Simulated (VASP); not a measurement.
Input of a VASP 6.6.1 run:

INCAR

```
SYSTEM = TiPd
ALGO     = Normal         ! electronic algorithm
EDIFF    = 1E-8           ! SCF threshold, eV
ENCUT    = 520            ! plane-wave cutoff, eV
GGA_COMPAT= .False.      
ISIF     = 2              ! what is computed and relaxed
ISMEAR   = 1              ! smearing method
IVDW     = 13             ! dispersion correction
LASPH    = .True.         ! aspherical terms in the spheres
LCHARG   = .False.        ! write CHGCAR
LEFG     = .True.       
LMAXMIX  = 4              ! l up to which the mixer works
LMIXTAU  = .True.       
LNONCOLLINEAR= .True.         ! non-collinear magnetism
LORBIT   = 11             ! projections on sites
LREAL    = .False.        ! projectors in reciprocal space
LSORBIT  = .True.         ! spin-orbit coupling
LWAVE    = .False.        ! write WAVECAR
MAGMOM   = 0 0 0 0 0 0    ! initial moments
METAGGA  = R2SCAN         ! meta-GGA
NELM     = 80             ! most SCF steps
PREC     = Accurate       ! precision mode
SIGMA    = 0.1            ! smearing width, eV
VDW_A1   = 0.51559235   
VDW_A2   = 5.77342911   
VDW_S6   = 1.0          
VDW_S8   = 0.6018749
```

Contents of KPOINTS:

```
k-points
0
Gamma
  6 6 6
  0 0 0
```

The input POSCAR:

```
TiPd
3.18
    1.000000000000      0.000000000000      0.000000000000
    0.000000000000      1.000000000000      0.000000000000
    0.000000000000      0.000000000000      1.000000000000
Ti Pd
1 1
Direct
    0.4583715400      0.5043977300      0.5120885700
    0.0416284600      0.9956022700      0.9879114300
```

Potentials or basis: VASP PAW PBE potentials, release 64 (Ti_sv, Pd).

Launch:

```sh
$ cat potpaw_PBE.64/Ti_sv/POTCAR potpaw_PBE.64/Pd/POTCAR > POTCAR
$ mpirun -np 1 vasp_ncl > vasp.out
```

(1) Estimate the dispersion energy per atom.

(2) Estimate the pressure.

(3) What does it give for the largest force?

Answers

(1) -0.109 eV.

(2) -1.0 GPa.

(3) 0.711 eV/Å.

Caveat: the PAW data sets were made with another functional, which shifts forces and pressure a little.

Time and hardware: the VASP run behind this (2 atoms in its input) took 23 min of wall time on one MPI rank of Intel Xeon Platinum 8488C (Sapphire Rapids). The host was shared with other jobs, which can slow a run.
